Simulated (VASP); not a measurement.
# LaBi with LDA: from relaxation to properties

Aim: relax LaBi with LDA, compute its properties on that cell and hold them against experiment. The steps: relaxing cell and atoms (LDA), second relaxation, density, ELF and potential (LDA), bands along the symmetry lines (LDA), density of states (LDA), bands along the symmetry lines (LDA + SOC), zone-centre phonons (LDA), volume scan with LDA and fit for LDA. The start is a cell from a database of measured crystal structures.

Main program and level: VASP 6.6.1; LDA; plane waves and PAW (La, Bi_d), in the first sound run; inputs show where later runs differ.

**Measured values to reproduce.**

“Tuning the electronic and the crystalline structure of LaBi by pressure” (2016, arxiv:1607.03560) reports for LaBi, rock salt (B1), by high-pressure synchrotron XRD (powder from In-flux crystals, neon medium): bulk modulus (Birch-Murnaghan fit, reference pressure 0) 52 ± 1 GPa [Birch-Murnaghan fit with P0 and V0 held fixed].

The database entry behind the starting cell differs from later determinations by our own check (about 0.2 % short), so it need not match the best structure at ambient conditions.

## 1. The starting structure

Before any relaxation, the start is as follows. The structure is cubic, space group Fm-3m (No. 225). The conventional cell has a = 6.565 Å, b = 6.565 Å, c = 6.565 Å, α = 90.00°, β = 90.00°, γ = 90.00°. Nearest to La lie 6 Bi at 3.28 Å. Nearest to Bi lie 6 La at 3.28 Å. Farther neighbours are not listed.

Coordinates:

```cif
data_structure
_symmetry_space_group_name_H-M 'Fm-3m'
_symmetry_Int_Tables_number 225
_cell_length_a 6.5650
_cell_length_b 6.5650
_cell_length_c 6.5650
_cell_angle_alpha 90.000
_cell_angle_beta 90.000
_cell_angle_gamma 90.000
_cell_volume 282.95
loop_
_atom_site_label
_atom_site_type_symbol
_atom_site_symmetry_multiplicity
_atom_site_Wyckoff_symbol
_atom_site_fract_x
_atom_site_fract_y
_atom_site_fract_z
_atom_site_occupancy
La1 La 4 a 0.00000 0.00000 0.00000 1
Bi1 Bi 4 b 0.50000 0.00000 0.00000 1
```

## 2. Relaxing cell and atoms (LDA)

The start need not lie at this functional's minimum. ISIF = 3 frees volume, shape and positions, and EDIFFG sets the threshold on forces and stress at which the search stops. LDA, the lowest rung, knows the local density alone.

The input, INCAR:

```
SYSTEM = LaBi
PREC = Accurate
ENCUT = 400
EDIFF = 1E-06
NELM = 100
ISMEAR = 1
SIGMA = 0.2
LREAL = .FALSE.
ALGO = Normal
GGA = CA
NBANDS = 19
LASPH = .TRUE.
LORBIT = 11
LWAVE = .FALSE.
LCHARG = .FALSE.
KPAR = 2
IBRION = 2
NSW = 60
ISIF = 3
EDIFFG = -0.01
```

The input, POSCAR:

```
LaBi
1.0
    0.0000000000      3.2825000000      3.2825000000
    3.2825000000      0.0000000000      3.2825000000
    3.2825000000      3.2825000000      0.0000000000
La Bi
1 1
Direct
    0.0000000000      0.0000000000      0.0000000000
    0.5000000000      0.5000000000      0.5000000000
```

The input, KPOINTS:

```
Automatic mesh
0
Gamma
5 5 5
0 0 0
```

Potentials, in the order of the species: La and Bi_d (LDA family, release 64).

On the command line:

```
$ mpirun -np 2 vasp_std
```

The program printed:

```text
[banner, memory and clock lines left out]
running    2 mpi-ranks, on    1 nodes
 distrk:  each k-point on    1 cores,    2 groups
 distr:  one band on    1 cores,    1 groups

 POSCAR found type information on POSCAR LaBi
 POSCAR found :  2 types and       2 ions
 LDA part: xc-table for (Slater(with rela. corr.)+CA(PZ))
 , standard interpolation
 POSCAR, INCAR and KPOINTS ok, starting setup
 FFT: planning ... GRIDC
 FFT: planning ... GRID_SOFT
 FFT: planning ... GRID
 WAVECAR not read
 entering main loop
       N       E                     dE             d eps       ncg     rms          rms(c)
DAV:   1     0.245944885331E+03    0.24594E+03   -0.98498E+03   388   0.158E+03
DAV:   2     0.197403515272E+02   -0.22620E+03   -0.22004E+03   436   0.334E+02
DAV:   3    -0.107421135340E+02   -0.30482E+02   -0.28979E+02   492   0.154E+02
DAV:   4    -0.122986656112E+02   -0.15566E+01   -0.15520E+01   693   0.336E+01
DAV:   5    -0.123720926550E+02   -0.73427E-01   -0.73397E-01   600   0.519E+00    0.289E+00
DAV:   6    -0.122968639250E+02    0.75229E-01   -0.13510E-01   760   0.262E+00    0.164E+00
DAV:   7    -0.122678319133E+02    0.29032E-01   -0.69053E-02   616   0.238E+00    0.389E-01
DAV:   8    -0.122676280796E+02    0.20383E-03   -0.21401E-03   656   0.401E-01    0.163E-01
DAV:   9    -0.122675167948E+02    0.11128E-03   -0.59180E-04   592   0.204E-01    0.186E-02
DAV:  10    -0.122675225818E+02   -0.57869E-05   -0.44620E-05   632   0.630E-02    0.816E-03
DAV:  11    -0.122675244980E+02   -0.19163E-05   -0.90967E-06   552   0.180E-02    0.240E-03
DAV:  12    -0.122675244201E+02    0.77939E-07   -0.55159E-07   392   0.723E-03
   1 F= -.12267524E+02 E0= -.12267023E+02  d E =-.122675E+02
 curvature:   0.00 expect dE= 0.000E+00 dE for cont linesearch  0.000E+00
 trial: gam= 0.00000 g(F)=  0.240E-59 g(S)=  0.304E-01 ort = 0.000E+00 (trialstep = 0.100E+01)
 search vector abs. value=  0.304E-01
 bond charge predicted
       N       E                     dE             d eps       ncg     rms          rms(c)
DAV:   1    -0.128715527548E+02   -0.60403E+00   -0.16768E+01   507   0.492E+01    0.394E+00
DAV:   2    -0.123593023382E+02    0.51225E+00   -0.12902E+00   507   0.159E+01    0.156E+00
DAV:   3    -0.122702811674E+02    0.89021E-01   -0.45094E-01   563   0.795E+00    0.189E-01
DAV:   4    -0.122711592713E+02   -0.87810E-03   -0.20284E-02   612   0.141E+00    0.130E-01
DAV:   5    -0.122715118654E+02   -0.35259E-03   -0.46259E-03   681   0.542E-01    0.597E-02
DAV:   6    -0.122715952624E+02   -0.83397E-04   -0.63406E-04   634   0.203E-01    0.392E-02
DAV:   7    -0.122716331976E+02   -0.37935E-04   -0.28083E-04   711   0.145E-01    0.125E-02
DAV:   8    -0.122716267152E+02    0.64824E-05   -0.74839E-05   589   0.565E-02    0.366E-03
DAV:   9    -0.122716264638E+02    0.25140E-06   -0.45437E-06   613   0.173E-02
   2 F= -.12271626E+02 E0= -.12270510E+02  d E =-.410204E-02
 trial-energy change:   -0.004102  1 .order   -0.003604   -0.030388    0.023179
 step:   0.5809(harm=  0.5673)  dis= 0.00000  next Energy=   -12.276448 (dE=-0.892E-02)
 bond charge predicted
       N       E                     dE             d eps       ncg     rms          rms(c)
DAV:   1    -0.123830145313E+02   -0.11139E+00   -0.30573E+00   526   0.221E+01    0.165E+00
DAV:   2    -0.122910825631E+02    0.91932E-01   -0.23125E-01   552   0.654E+00    0.622E-01
DAV:   3    -0.122764314674E+02    0.14651E-01   -0.69979E-02   568   0.329E+00    0.701E-02
DAV:   4    -0.122764597672E+02   -0.28300E-04   -0.23197E-03   567   0.459E-01    0.587E-02
DAV:   5    -0.122764736916E+02   -0.13924E-04   -0.91538E-04   612   0.268E-01    0.310E-02
DAV:   6    -0.122764039178E+02    0.69774E-04   -0.31329E-04   580   0.145E-01    0.165E-02
DAV:   7    -0.122764130304E+02   -0.91126E-05   -0.10366E-04   701   0.538E-02    0.144E-02
DAV:   8    -0.122764074455E+02    0.55849E-05   -0.36851E-05   626   0.446E-02    0.314E-03
DAV:   9    -0.122764065474E+02    0.89815E-06   -0.81088E-06   514   0.183E-02
   3 F= -.12276407E+02 E0= -.12275475E+02  d E =-.888213E-02
 curvature:  -0.28 expect dE=-0.126E-05 dE for cont linesearch -0.126E-05
 trial: gam=-0.01194 g(F)=  0.104E-58 g(S)=  0.444E-05 ort = 0.367E-03 (trialstep = 0.916E+00)
 search vector abs. value=  0.749E-09
 reached required accuracy - stopping structural energy minimisation
```

Elapsed: 7.6 s, on 2 MPI ranks of AMD EPYC 9R45, shared host; peak memory 0.27 GiB; 14 s of CPU time.

The logs omit lines about the potential files and the build; timing stands in the text.

OUTCAR, selected parts (step 2):

```text
ion  position               nearest neighbor table
   1  0.000  0.000  0.000-   2 3.28   2 3.28   2 3.28   2 3.28   2 3.28   2 3.28
   2  0.500  0.500  0.500-   1 3.28   1 3.28   1 3.28   1 3.28   1 3.28   1 3.28

  LATTYP: Found a face centered cubic cell.
 ALAT       =     6.5650000000

 Subroutine GETGRP returns: Found 48 space group operations
 (whereof 48 operations were pure point group operations)

The static configuration has the point symmetry O_h .

 Found     10 irreducible k-points:

   k-points           NKPTS =     10   k-points in BZ     NKDIM =     10   number of bands    NBANDS=     19

   dimension x,y,z NGX =    30 NGY =   30 NGZ =   30
   dimension x,y,z NGXF=    60 NGYF=   60 NGZF=   60

   ENCUT  =  400.0 eV  29.40 Ry    5.42 a.u.   7.57  7.57  7.57*2*pi/ulx,y,z

   NELECT =      26.0000    total number of electrons

 k-points in reciprocal lattice and weights: Automatic mesh
   0.00000000  0.00000000  0.00000000       0.008
   0.20000000  0.00000000  0.00000000       0.064
   0.40000000  0.00000000  0.00000000       0.064
   0.20000000  0.20000000  0.00000000       0.048
   0.40000000  0.20000000  0.00000000       0.192
  -0.40000000  0.20000000  0.00000000       0.192
  -0.20000000  0.20000000  0.00000000       0.096
   0.40000000  0.40000000  0.00000000       0.048
  -0.40000000  0.40000000  0.00000000       0.096
  -0.40000000  0.40000000  0.20000000       0.192

 average (electrostatic) potential at core
       1 -97.0576       2-102.7708

 E-fermi :   6.8510

 k-point     1 :       0.0000    0.0000    0.0000
  band No.  band energies     occupation
    ...
      6     -14.6171      2.00000
      7      -9.1741      2.00000
      8      -9.1741      2.00000
      9      -9.1741      2.00000
     10      -3.5664      2.00000
     11       7.2363     -0.02011
     12       7.2363     -0.02011
     13       7.2363     -0.02011
     14       8.2086     -0.00000
     15       8.2086     -0.00000
    ...

 k-point     2 :       0.2000    0.0000    0.0000
  band No.  band energies     occupation
    ...
      9      -9.1591      2.00000
     10      -3.1912      2.00000
     11       5.4988      2.00000
     12       6.2838      2.00045
     13       6.2838      2.00045
     14       8.2212     -0.00000
     15       8.5407     -0.00000
     16       8.5407     -0.00000
     17       8.9666     -0.00000
     18       9.0224     -0.00000
    ...

 k-point     3 :       0.4000    0.0000    0.0000
  band No.  band energies     occupation
    ...
      9      -9.1345      2.00000
     10      -2.5375      2.00000
     11       3.8608      2.00000
     12       5.4134      2.00000
     13       5.4134      2.00000
     14       8.5468     -0.00000
     15       8.8298     -0.00000
     16       8.8298     -0.00000
     17       9.0319     -0.00000
     18       9.0319     -0.00000
    ...

  Total       -0.0078325     -0.0078325     -0.0078325     -0.0000000      0.0000000     -0.0000000
  in kB       -0.1823269     -0.1823269     -0.1823269     -0.0000000      0.0000000     -0.0000000
  external PRESSURE =      -0.1823269 kB  Pullay stress =       0.0000000 kB

  energy-cutoff  :      400.00
  volume of cell :       68.83
      direct lattice vectors                 reciprocal lattice vectors
     0.000000000  3.252696596  3.252696596    -0.153718610  0.153718610  0.153718610
     3.252696596  0.000000000  3.252696596     0.153718610 -0.153718610  0.153718610
     3.252696596  3.252696596 -0.000000000     0.153718610  0.153718610 -0.153718610

 POSITION                                       TOTAL-FORCE (eV/Angst)
 -----------------------------------------------------------------------------------
      0.00000      0.00000      0.00000        -0.000000     -0.000000     -0.000000
      3.25270      3.25270      3.25270         0.000000      0.000000      0.000000
 -----------------------------------------------------------------------------------
    total drift:                                0.000000      0.000000      0.000000

  FREE ENERGIE OF THE ION-ELECTRON SYSTEM (eV)
  ---------------------------------------------------
  free  energy   TOTEN  =       -12.2764065474 eV

  energy  without entropy=      -12.2736104333  energy(sigma->0) =      -12.27547451

 reached required accuracy - stopping structural energy minimisation

 total charge
# of ion       s       p       d       f       tot
--------------------------------------------------
    1        2.030   5.636   0.720   0.137   8.523
    2        1.442   1.753   9.879   0.000  13.074
--------------------------------------------------
tot          3.472   7.389  10.599   0.137  21.597

[... 3 further parts left out ...]
```

CONTCAR:

```
LaBi
   1.00000000000000
     0.0000000000000000    3.2526965956231835    3.2526965956231835
     3.2526965956231835    0.0000000000000000    3.2526965956231835
     3.2526965956231835    3.2526965956231835   -0.0000000000000000
  La              Bi
     1     1
Direct
     0.0000000000000000    0.0000000000000000    0.0000000000000000
     0.5000000000000000    0.5000000000000000    0.5000000000000000
```

The k-mesh is coarse for a metal. The run keeps the 48 symmetry operations of its start, so it cannot find a distortion of lower symmetry.

Step by step:

```csv
step,energy less that of the first step (eV),largest force (eV/Å),pressure (GPa),volume (Å³)
1,0.0000,0.0000,-1.47,70.74
2,-0.0041,0.0000,1.17,67.47
3,-0.0089,0.0000,-0.02,68.83
```

```csv
"conventional cell, symmetrised",before,after,change
a (Å),6.565,6.505,-0.9 %
b (Å),6.565,6.505,-0.9 %
c (Å),6.565,6.505,-0.9 %
volume (Å³/atom),35.37,34.41,-2.7 %
```

The relaxed structure:

```xyz
2
Lattice="0.0000 3.2527 3.2527 3.2527 0.0000 3.2527 3.2527 3.2527 0.0000" Properties=species:S:1:pos:R:3 pbc="T T T"
La    0.0000    0.0000    0.0000
Bi    3.2527    3.2527    3.2527
```

Numbers from this step:

```
electrons                       : 26
bands                           : 19
irreducible k-points            : 10
symmetry operations             : 48
free energy (TOTEN)             : -12.28 eV
energy at zero smearing         : -12.28 eV
Fermi energy                    : 6.851 eV
pressure                        : -0.01823 GPa
metallic                        : yes
SCF cycles over all ionic steps : 30
```

It ends with forces that vanish by symmetry and a pressure of -0.02 GPa. The volume lies -2.7 % from that of the database's start, which holds the thermal and zero-point expansion of its experiment.

## 3. Second relaxation

The basis stayed that of the start cell while the cell moved. A rerun from the cell reached resets it; the error of the finite cutoff stays.

INCAR is that of step 2.

The input, POSCAR:

```
LaBi
1.0
    0.0000000000      3.2526965956      3.2526965956
    3.2526965956      0.0000000000      3.2526965956
    3.2526965956      3.2526965956      0.0000000000
La Bi
1 1
Direct
    0.0000000000      0.0000000000      0.0000000000
    0.5000000000      0.5000000000      0.5000000000
```

KPOINTS is that of step 2.

On the command line:

```
$ mpirun -np 2 vasp_std
```

The program printed:

```text
[... set-up lines as in an earlier step ...]
 entering main loop
       N       E                     dE             d eps       ncg     rms          rms(c)
DAV:   1     0.251705983272E+03    0.25171E+03   -0.96521E+03   388   0.157E+03
DAV:   2     0.199173734391E+02   -0.23179E+03   -0.22468E+03   452   0.341E+02
DAV:   3    -0.106739724842E+02   -0.30591E+02   -0.29662E+02   487   0.162E+02
DAV:   4    -0.123106162003E+02   -0.16366E+01   -0.16331E+01   691   0.360E+01
DAV:   5    -0.123784955799E+02   -0.67879E-01   -0.67864E-01   605   0.517E+00    0.298E+00
DAV:   6    -0.123056811209E+02    0.72814E-01   -0.13856E-01   760   0.275E+00    0.169E+00
DAV:   7    -0.122761545566E+02    0.29527E-01   -0.63949E-02   605   0.244E+00    0.386E-01
DAV:   8    -0.122758887848E+02    0.26577E-03   -0.19479E-03   669   0.392E-01    0.160E-01
DAV:   9    -0.122757675510E+02    0.12123E-03   -0.62535E-04   584   0.215E-01    0.187E-02
DAV:  10    -0.122757724719E+02   -0.49209E-05   -0.57190E-05   696   0.662E-02    0.737E-03
DAV:  11    -0.122757739258E+02   -0.14539E-05   -0.42415E-06   544   0.126E-02    0.150E-03
DAV:  12    -0.122757739138E+02    0.12011E-07   -0.30166E-07   432   0.615E-03
   1 F= -.12275774E+02 E0= -.12274842E+02  d E =-.122758E+02
 curvature:   0.00 expect dE= 0.000E+00 dE for cont linesearch  0.000E+00
 trial: gam= 0.00000 g(F)=  0.444E-60 g(S)=  0.937E-05 ort = 0.000E+00 (trialstep = 0.100E+01)
 search vector abs. value=  0.937E-05
 reached required accuracy - stopping structural energy minimisation
```

It took 3.2 s on 2 MPI ranks; peak memory 0.25 GiB.

OUTCAR, selected parts (step 3):

```text
  LATTYP: Found a face centered cubic cell.
 ALAT       =     6.5053931912

The static configuration has the point symmetry O_h .

 Found     10 irreducible k-points:

   ENCUT  =  400.0 eV  29.40 Ry    5.42 a.u.   7.50  7.50  7.50*2*pi/ulx,y,z

   NELECT =      26.0000    total number of electrons

 E-fermi :   6.8510

 k-point     1 :       0.0000    0.0000    0.0000
  band No.  band energies     occupation
    ...
      6     -14.6171      2.00000
      7      -9.1739      2.00000
      8      -9.1739      2.00000
      9      -9.1739      2.00000
     10      -3.5666      2.00000
     11       7.2363     -0.02011
     12       7.2363     -0.02011
     13       7.2363     -0.02011
     14       8.2088     -0.00000
     15       8.2088     -0.00000
    ...

 k-point     2 :       0.2000    0.0000    0.0000
  band No.  band energies     occupation
    ...
      9      -9.1588      2.00000
     10      -3.1913      2.00000
     11       5.4988      2.00000
     12       6.2838      2.00045
     13       6.2838      2.00045
     14       8.2214     -0.00000
     15       8.5409     -0.00000
     16       8.5409     -0.00000
     17       8.9675     -0.00000
     18       9.0232     -0.00000
    ...

  Total       -0.0113767     -0.0113767     -0.0113767      0.0000000      0.0000000     -0.0000000
  in kB       -0.2648284     -0.2648284     -0.2648284      0.0000000      0.0000000     -0.0000000
  external PRESSURE =      -0.2648284 kB  Pullay stress =       0.0000000 kB

  energy-cutoff  :      400.00
  volume of cell :       68.83
      direct lattice vectors                 reciprocal lattice vectors
     0.000000000  3.252696596  3.252696596    -0.153718610  0.153718610  0.153718610
     3.252696596  0.000000000  3.252696596     0.153718610 -0.153718610  0.153718610
     3.252696596  3.252696596  0.000000000     0.153718610  0.153718610 -0.153718610

  FREE ENERGIE OF THE ION-ELECTRON SYSTEM (eV)
  ---------------------------------------------------
  free  energy   TOTEN  =       -12.2757739138 eV

  energy  without entropy=      -12.2729791101  energy(sigma->0) =      -12.27484231

[... 7 parts as in an earlier step ...]

[... 6 further parts left out ...]
```

Little changed from the start: no atom moved by 0.005 Å and no cell edge by 0.1 %.

This step gave:

```yaml
energy_at_zero_smearing: -12.27 eV
pressure: -0.02648 GPa
scf_cycles_over_all_ionic_steps: 12
```

It ends with forces that vanish by symmetry and a pressure of -0.03 GPa. The volume moved by under 0.01 %: the run met its threshold at the first step.

[end of part 1 of 5]

[Lines on the potential files, build, host, timing and source positions are cut from VASP's logs without a mark.]

[Logs are printed without paths, hosts, clocks, repeated set-up lines and the standing remarks that a program may print on its own settings, such as how far it seeks lower states.]

[Hosts, paths, dates, database ids (printed as entryN), source tags and the programs' standing remarks are cut or masked in the printed files.]

[A measured line is paired with the nearest computed mode of its activity, which favours agreement.]

[In band tables of VASP the shares of atoms and orbitals are scaled to a sum of 1 inside the atoms' spheres.]
